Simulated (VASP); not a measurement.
**WO3: excitons from the Bethe-Salpeter equation**

What does the electron-hole attraction do to the spectrum of WO3? The cell has space group P4/nmm. The start is a cell from a database of measured crystal structures.

Program: VASP 6.6.1. Level of theory: LDA, no spin polarisation; plane waves and PAW (W_sv_GW, O_GW), in the first sound run; inputs show where later runs differ. Results are calculated unless marked as measured.

The database entry behind the starting cell lists a temperature of 1200 K, so it need not match the best structure at ambient conditions.

## (1) Set-up

It takes space group P4/nmm (No. 129, tetragonal). The conventional cell has a = 5.303 Å, b = 5.303 Å, c = 3.935 Å, α = 90.00°, β = 90.00°, γ = 90.00°. Nearest to W lie 6 O at 1.73 to 2.21 Å. O has 2 W at 1.89 Å nearest. Nearest to O lie 2 W at 1.73 to 2.21 Å. Farther neighbours and most contacts between anions are not listed.

## (2) Ground state

The orbitals come from a self-consistent LDA run with a tight EDIFF and a narrow smearing. KPOINTS_OPT adds the bands along a path, which shows whether the mesh holds the band edges.

File INCAR:

```
SYSTEM = WO3
PREC = Accurate
ENCUT = 440
EDIFF = 1E-08
NELM = 100
ISMEAR = 0
SIGMA = 0.01
LREAL = .FALSE.
ALGO = Normal
GGA = CA
NBANDS = 40
LASPH = .TRUE.
LORBIT = 11
LWAVE = .TRUE.
LCHARG = .FALSE.
KPAR = 8
```

File POSCAR:

```
WO3
1.0
    5.3031000000      0.0000000000      0.0000000000
    0.0000000000      5.3031000000      0.0000000000
    0.0000000000      0.0000000000      3.9348000000
W O
2 6
Direct
    0.5000000000      0.0000000000      0.9336000000
    0.0000000000      0.5000000000      0.0664000000
    0.2500000000      0.7500000000      0.0000000000
    0.7500000000      0.7500000000      0.0000000000
    0.7500000000      0.2500000000      0.0000000000
    0.2500000000      0.2500000000      0.0000000000
    0.5000000000      0.0000000000      0.4940000000
    0.0000000000      0.5000000000      0.5060000000
```

File KPOINTS:

```
Automatic mesh
0
Gamma
4 4 6
0 0 0
```

File KPOINTS_OPT:

```
Line mode
8
Line-mode
Reciprocal
  0.00000000   0.00000000   0.00000000 GAMMA
  0.00000000   0.50000000   0.00000000 X

  0.00000000   0.50000000   0.00000000 X
  0.50000000   0.50000000   0.00000000 M

  0.50000000   0.50000000   0.00000000 M
  0.00000000   0.00000000   0.00000000 GAMMA

  0.00000000   0.00000000   0.00000000 GAMMA
  0.00000000   0.00000000   0.50000000 Z

  0.00000000   0.00000000   0.50000000 Z
  0.00000000   0.50000000   0.50000000 R

  0.00000000   0.50000000   0.50000000 R
  0.50000000   0.50000000   0.50000000 A

  0.50000000   0.50000000   0.50000000 A
  0.00000000   0.00000000   0.50000000 Z

  0.00000000   0.50000000   0.00000000 X
  0.00000000   0.50000000   0.50000000 R

  0.50000000   0.50000000   0.00000000 M
  0.50000000   0.50000000   0.50000000 A
```

PAW data sets: W_sv_GW and O_GW (LDA family, release 64).

Launch:

```sh
mpirun -np 8 vasp_std
```

The program printed:

```text
[banner, memory and clock lines left out]
running    8 mpi-ranks, on    1 nodes
 distrk:  each k-point on    1 cores,    8 groups
 distr:  one band on    1 cores,    1 groups

 POSCAR found type information on POSCAR W O
 POSCAR found :  2 types and       8 ions
|                                                                             |
|           W    W    AA    RRRRR   N    N  II  N    N   GGGG   !!!           |
|           W    W   A  A   R    R  NN   N  II  NN   N  G    G  !!!           |
|           W    W  A    A  R    R  N N  N  II  N N  N  G       !!!           |
|           W WW W  AAAAAA  RRRRR   N  N N  II  N  N N  G  GGG   !            |
|           WW  WW  A    A  R   R   N   NN  II  N   NN  G    G                |
|           W    W  A    A  R    R  N    N  II  N    N   GGGG   !!!           |
|                                                                             |
|     For optimal performance we recommend to set                             |
|       NCORE = 2 up to number-of-cores-per-socket                            |
|     NCORE specifies how many cores store one orbital (NPAR=cpu/NCORE).      |
|     This setting can greatly improve the performance of VASP for DFT.       |
|     The default, NCORE=1 might be grossly inefficient on modern             |
|     multi-core architectures or massively parallel machines. Do your        |
|     Unfortunately you need to use the default for GW and RPA                |
|     calculations (for HF NCORE is supported but not extensively tested      |
|     yet).                                                                   |
|                                                                             |

 LDA part: xc-table for (Slater(with rela. corr.)+CA(PZ))
 , standard interpolation
 POSCAR, INCAR and KPOINTS ok, starting setup
 FFT: planning ... GRIDC
 FFT: planning ... GRID_SOFT
 FFT: planning ... GRID
 WAVECAR not read
 entering main loop
       N       E                     dE             d eps       ncg     rms          rms(c)
DAV:   1     0.775868711366E+03    0.77587E+03   -0.34224E+04  1936   0.141E+03
DAV:   2    -0.415850293524E+02   -0.81745E+03   -0.78223E+03  3032   0.639E+02
DAV:   3    -0.104102447609E+03   -0.62517E+02   -0.61950E+02  2400   0.165E+02
DAV:   4    -0.106577614756E+03   -0.24752E+01   -0.24700E+01  2784   0.331E+01
DAV:   5    -0.106637901617E+03   -0.60287E-01   -0.60273E-01  2432   0.425E+00    0.109E+02
DAV:   6    -0.851517869623E+02    0.21486E+02   -0.99513E+01  3032   0.723E+01    0.150E+02
DAV:   7    -0.858071096979E+02   -0.65532E+00   -0.44510E+00  2400   0.117E+01    0.116E+02
DAV:   8    -0.847519708197E+02    0.10551E+01   -0.93051E+00  2856   0.243E+01    0.106E+02
DAV:   9    -0.841035250349E+02    0.64845E+00   -0.17683E+00  2608   0.927E+00    0.149E+02
DAV:  10    -0.841612032967E+02   -0.57678E-01   -0.46277E-01  2824   0.657E+00    0.170E+02
DAV:  11    -0.842420235141E+02   -0.80820E-01   -0.97090E-02  2840   0.203E+00    0.190E+02
DAV:  12    -0.842417638073E+02    0.25971E-03   -0.16554E-03  2576   0.315E-01    0.190E+02
DAV:  13    -0.842365818128E+02    0.51820E-02   -0.20518E-04  2912   0.122E-01    0.191E+02
DAV:  14    -0.842325224700E+02    0.40593E-02   -0.79178E-04  2688   0.205E-01    0.182E+02
DAV:  15    -0.841605959753E+02    0.71926E-01   -0.43254E-02  2552   0.145E+00    0.113E+02
DAV:  16    -0.840818433319E+02    0.78753E-01   -0.87555E-02  2824   0.203E+00    0.292E+01
DAV:  17    -0.840441438376E+02    0.37699E-01   -0.60732E-02  2856   0.181E+00    0.222E+01
DAV:  18    -0.840310014698E+02    0.13142E-01   -0.27456E-02  2752   0.121E+00    0.292E+01
DAV:  19    -0.840240944411E+02    0.69070E-02   -0.16522E-02  2672   0.873E-01    0.116E+01
DAV:  20    -0.840234829672E+02    0.61147E-03   -0.26935E-03  2584   0.328E-01    0.147E+00
DAV:  21    -0.840234981169E+02   -0.15150E-04   -0.18974E-04  2984   0.925E-02    0.103E+00
DAV:  22    -0.840235086736E+02   -0.10557E-04   -0.26524E-05  2688   0.374E-02    0.187E+00
DAV:  23    -0.840235103970E+02   -0.17233E-05   -0.56751E-06  2712   0.207E-02    0.127E+00
DAV:  24    -0.840235087720E+02    0.16249E-05   -0.43644E-06  2544   0.150E-02    0.469E-01
DAV:  25    -0.840235085512E+02    0.22080E-06   -0.94261E-07  2856   0.650E-03    0.149E-01
DAV:  26    -0.840235085366E+02    0.14637E-07   -0.77672E-08  2464   0.213E-03    0.439E-02
DAV:  27    -0.840235085378E+02   -0.11787E-08   -0.14201E-08  1456   0.103E-03
   1 F= -.84023509E+02 E0= -.84023509E+02  d E =0.000000E+00
 Start KPOINTS_OPT (optional k-point list driver)
k-point batch [1-24\72]
       N       E                     dE             ncg
DAV:   1    -0.282495121245E+04   -0.22215E+05     1968
DAV:   2    -0.218048380413E+05   -0.18980E+05     2952
DAV:   3    -0.232290077631E+05   -0.14242E+04     2536
DAV:   4    -0.232967619124E+05   -0.67754E+02     2968
DAV:   5    -0.232979881755E+05   -0.12263E+01     2504
DAV:   6    -0.232980417236E+05   -0.53548E-01     3064
DAV:   7    -0.232980428342E+05   -0.11106E-02     2664
DAV:   8    -0.232980428788E+05   -0.44561E-04     3000
DAV:   9    -0.232980428812E+05   -0.23928E-05     2456
DAV:  10    -0.232980428813E+05   -0.17779E-06     1712
DAV:  11    -0.232980428813E+05   -0.96625E-08     1528
[...]
k-point batch [49-72\72]
       N       E                     dE             ncg
DAV:   1    -0.335103530986E+04   -0.42100E+05     2008
DAV:   2    -0.221210629819E+05   -0.18770E+05     2968
DAV:   3    -0.234881700196E+05   -0.13671E+04     2536
DAV:   4    -0.235481201295E+05   -0.59950E+02     2872
DAV:   5    -0.235491500893E+05   -0.10300E+01     2520
DAV:   6    -0.235491832363E+05   -0.33147E-01     2872
DAV:   7    -0.235491839890E+05   -0.75270E-03     2648
DAV:   8    -0.235491840036E+05   -0.14563E-04     2856
DAV:   9    -0.235491840040E+05   -0.46649E-06     2352
DAV:  10    -0.235491840040E+05   -0.10201E-07     1544
DAV:  11    -0.235491840041E+05   -0.52969E-08     1480
 writing wavefunctions
```

Run time: 45 s. Hardware: 8 MPI ranks of Intel Xeon Platinum 8259CL at 2.50GHz (Skylake/Cascade Lake), shared host; peak memory 2.2 GiB.

Lines that name or quote the potential files are left out of all logs, and their timing lines are given in words.

Parts of OUTCAR (step 2):

```text
ion  position               nearest neighbor table
   1  0.500  0.000  0.934-   7 1.73   4 1.89   5 1.89   6 1.89   3 1.89   7 2.21
   2  0.000  0.500  0.066-   8 1.73   4 1.89   5 1.89   6 1.89   3 1.89   8 2.21
   3  0.250  0.750  0.000-   1 1.89   2 1.89
   4  0.750  0.750  0.000-   1 1.89   2 1.89
   5  0.750  0.250  0.000-   1 1.89   2 1.89
   6  0.250  0.250  0.000-   1 1.89   2 1.89
   7  0.500  0.000  0.494-   1 1.73   1 2.21
   8  0.000  0.500  0.506-   2 1.73   2 2.21

  LATTYP: Found a simple tetragonal cell.
 ALAT       =     5.3031000000
 C/A-ratio  =     0.7419811054

 Subroutine GETGRP returns: Found 16 space group operations
 (whereof  8 operations were pure point group operations)

The static configuration has the point symmetry D_2d.
 The point group associated with its full space group is D_4h.

 Found     24 irreducible k-points:

   k-points           NKPTS =     24   k-points in BZ     NKDIM =     24   number of bands    NBANDS=     40

   dimension x,y,z NGX =    36 NGY =   36 NGZ =   28
   dimension x,y,z NGXF=    72 NGYF=   72 NGZF=   56

   ENCUT  =  440.0 eV  32.34 Ry    5.69 a.u.   9.07  9.07  6.73*2*pi/ulx,y,z

   NELECT =      64.0000    total number of electrons

 k-points in reciprocal lattice and weights: Automatic mesh
   0.00000000  0.00000000  0.00000000       0.010
   0.25000000  0.00000000  0.00000000       0.042
   0.50000000  0.00000000  0.00000000       0.021
   0.25000000  0.25000000  0.00000000       0.042
   0.50000000  0.25000000  0.00000000       0.042
   0.50000000  0.50000000  0.00000000       0.010
   0.00000000  0.00000000  0.16666667       0.021
   0.25000000  0.00000000  0.16666667       0.083
   0.50000000  0.00000000  0.16666667       0.042
[...]
0.50000000  0.25000000  0.50000000       0.042
   0.50000000  0.50000000  0.50000000       0.010

 average (electrostatic) potential at core
       1 -94.8055       2 -94.8055       3 -73.5488       4 -73.5488       5 -73.5488
       6 -73.5488       7 -73.9290       8 -73.9290

 E-fermi :   2.0098

 k-point     1 :       0.0000    0.0000    0.0000
  band No.  band energies     occupation
    ...
     28       0.1714      2.00000
     29       0.5043      2.00000
     30       0.5855      2.00000
     31       0.5855      2.00000
     32       1.7494      2.00000
     33       2.2585      0.00000
     34       3.2848      0.00000
     35       3.2848      0.00000
     36       6.6819      0.00000
     37       6.7353      0.00000
    ...

 k-point     2 :       0.2500    0.0000    0.0000
  band No.  band energies     occupation
    ...
     28      -0.1523      2.00000
     29      -0.0189      2.00000
     30       0.1066      2.00000
     31       0.5712      2.00000
     32       1.4706      2.00000
     33       3.4749      0.00000
     34       3.8017      0.00000
     35       3.9771      0.00000
     36       6.1267      0.00000
     37       6.2632      0.00000
    ...

 k-point     3 :       0.5000    0.0000    0.0000
  band No.  band energies     occupation
    ...
     28      -0.2754      2.00000
     29      -0.2619      2.00000
     30      -0.2619      2.00000
     31       0.9378      2.00000
     32       0.9378      2.00000
     33       4.8733      0.00000
     34       4.8733      0.00000
     35       5.2171      0.00000
     36       5.2171      0.00000
     37       5.2389      0.00000
    ...

  Total       -4.0039622     -4.0039622     -1.0097619      0.0000000      0.0000000      0.0000000
  in kB      -57.9719968    -57.9719968    -14.6199968      0.0000000      0.0000000      0.0000000
  external PRESSURE =     -43.5213301 kB  Pullay stress =       0.0000000 kB

  energy-cutoff  :      440.00
  volume of cell :      110.66
      direct lattice vectors                 reciprocal lattice vectors
     5.303100000  0.000000000  0.000000000     0.188568950  0.000000000  0.000000000
     0.000000000  5.303100000  0.000000000     0.000000000  0.188568950  0.000000000
     0.000000000  0.000000000  3.934800000     0.000000000  0.000000000  0.254142523

 POSITION                                       TOTAL-FORCE (eV/Angst)
 -----------------------------------------------------------------------------------
      2.65155      0.00000      3.67353         0.000000      0.000000      0.951048
      0.00000      2.65155      0.26127         0.000000     -0.000000     -0.951048
      1.32577      3.97732      0.00000        -0.000000      0.000000     -0.000000
      3.97732      3.97732      0.00000         0.000000     -0.000000     -0.000000
      3.97732      1.32577      0.00000         0.000000      0.000000     -0.000000
      1.32577      1.32577      0.00000         0.000000     -0.000000     -0.000000
      2.65155      0.00000      1.94379         0.000000     -0.000000     -1.060688
      0.00000      2.65155      1.99101         0.000000     -0.000000      1.060688
 -----------------------------------------------------------------------------------
    total drift:                               -0.000000      0.000000      0.000000

  FREE ENERGIE OF THE ION-ELECTRON SYSTEM (eV)
  ---------------------------------------------------
  free  energy   TOTEN  =       -84.0235085378 eV

  energy  without entropy=      -84.0235085378  energy(sigma->0) =      -84.02350854

 total charge
# of ion       s       p       d       f       tot
--------------------------------------------------
    1        3.269   6.097   2.769   0.285  12.420
    2        3.269   6.097   2.769   0.285  12.420
    3        1.540   3.475   0.000   0.000   5.015
    4        1.540   3.475   0.000   0.000   5.015
    5        1.540   3.475   0.000   0.000   5.015
    6        1.540   3.475   0.000   0.000   5.015
    7        1.556   3.437   0.000   0.000   4.993
    8        1.556   3.437   0.000   0.000   4.993
--------------------------------------------------
tot         15.810  32.970   5.538   0.570  54.888

[... 3 further parts left out ...]
```

Numbers from this step:

- free energy (TOTEN): -84.0235 eV
- Fermi energy: 2.010 eV
- pressure: -4.352 GPa
- least gap on mesh and path: 0.5002 eV
- least direct gap on mesh and path: 0.5091 eV

The highest empty bands on the path are converged less tightly, to about 0.1 eV. The electronic bands at the labelled points (eV, zero at the valence-band top; v1 is the highest filled band, c1 the lowest empty one):

| point | v4 | v3 | v2 | v1 | c1 | c2 | c3 | c4 |
| --- | --- | --- | --- | --- | --- | --- | --- | --- |
| Γ | -1.25 | -1.17 | -1.17 | -0.01 | 0.50 | 1.53 | 1.53 | 4.92 |
| 0.57 of the way | -1.82 | -1.73 | -1.16 | -0.36 | 1.96 | 2.18 | 2.39 | 4.23 |
| X | -2.02 | -2.02 | -0.82 | -0.82 | 3.12 | 3.12 | 3.46 | 3.46 |
| 0.43 of the way | -1.85 | -1.85 | -1.23 | -1.23 | 2.33 | 2.33 | 3.68 | 3.68 |
| M | -1.66 | -1.66 | -1.48 | -1.48 | 1.68 | 1.68 | 4.06 | 4.06 |
| 0.43 of the way | -1.66 | -1.57 | -1.44 | -0.93 | 1.63 | 2.89 | 2.98 | 3.67 |
| Γ | -1.25 | -1.17 | -1.17 | -0.01 | 0.50 | 1.53 | 1.53 | 4.93 |
| 0.43 of the way | -1.22 | -1.14 | -1.14 | -0.01 | 0.51 | 2.50 | 2.50 | 5.16 |
| Z | -1.18 | -0.37 | -0.37 | 0.00 | 0.51 | 3.87 | 3.87 | 5.41 |
| 0.57 of the way | -1.09 | -0.57 | -0.46 | -0.35 | 1.95 | 4.05 | 4.15 | 4.64 |
| R | -0.89 | -0.89 | -0.67 | -0.67 | 3.38 | 3.38 | 4.52 | 4.52 |
| 0.43 of the way | -1.30 | -1.30 | -0.52 | -0.52 | 3.67 | 3.67 | 4.12 | 4.12 |
| A | -1.88 | -1.88 | -0.39 | -0.39 | 3.89 | 3.89 | 4.05 | 4.05 |
| 0.43 of the way | -0.98 | -0.88 | -0.69 | -0.39 | 2.88 | 3.88 | 4.40 | 4.42 |
| Z | -1.18 | -0.37 | -0.37 | 0.00 | 0.51 | 3.87 | 3.87 | 5.41 |
| jump to X | -2.02 | -2.02 | -0.82 | -0.82 | 3.12 | 3.12 | 3.46 | 3.46 |
| 0.43 of the way | -1.31 | -1.31 | -0.80 | -0.80 | 3.30 | 3.30 | 3.73 | 3.73 |
| R | -0.89 | -0.89 | -0.67 | -0.67 | 3.38 | 3.38 | 4.52 | 4.52 |
| jump to M | -1.66 | -1.66 | -1.48 | -1.48 | 1.68 | 1.68 | 4.06 | 4.06 |
| 0.43 of the way | -1.67 | -1.67 | -1.17 | -1.17 | 2.59 | 2.59 | 4.05 | 4.05 |
| A | -1.88 | -1.88 | -0.39 | -0.39 | 3.89 | 3.89 | 4.05 | 4.05 |

Of the projections kept (W, O), the largest for each band there; the rest of the weight can lie on other orbitals:

| point | v4 | v3 | v2 | v1 | c1 | c2 | c3 | c4 |
| --- | --- | --- | --- | --- | --- | --- | --- | --- |
| Γ | O 0.97 | O 0.94 | O 0.94 | O 1.00 | W 1.00 | W 0.83 | W 0.83 | W 0.89 |
| X | O 0.87 | O 0.87 | O 0.98 | O 0.98 | W 0.71 | W 0.71 | W 0.65 | W 0.65 |
| M | O 0.93 | O 0.93 | O 0.87 | O 0.87 | W 0.82 | W 0.82 | W 0.63 | W 0.63 |
| Γ | O 0.97 | O 0.94 | O 0.94 | O 1.00 | W 1.00 | W 0.83 | W 0.83 | W 0.89 |
| Z | O 0.93 | O 0.99 | O 0.99 | O 1.00 | W 1.00 | W 0.65 | W 0.65 | W 0.73 |
| R | O 0.97 | O 0.97 | O 0.98 | O 0.98 | W 0.74 | W 0.74 | W 0.72 | W 0.72 |

The cell has a gap of 0.500 eV on mesh and path and a pressure of -4.4 GPa, which holds the misfit of the given cell and coordinates with this functional, and any error of cutoff, mesh and data sets. Spin-orbit coupling is left out, which can shift or reorder these edges. Forces of up to 1.1 eV/Å remain in these settings.

(Continued in part 2 of 3.)

[Lines on the potential files, build, host, timing and source positions are cut from VASP's logs without a mark.]

[Logs are printed without paths, hosts, clocks, repeated set-up lines and the standing remarks that a program may print on its own settings, such as how far it seeks lower states.]

[Hosts, paths, dates, database ids (printed as entryN), source tags and the programs' standing remarks are cut or masked in the printed files.]

[Pressures printed for these runs are not shown converged in the cutoff: they can be off by several GPa and have the wrong sign.]

[In band tables of VASP the shares of atoms and orbitals are scaled to a sum of 1 inside the atoms' spheres.]
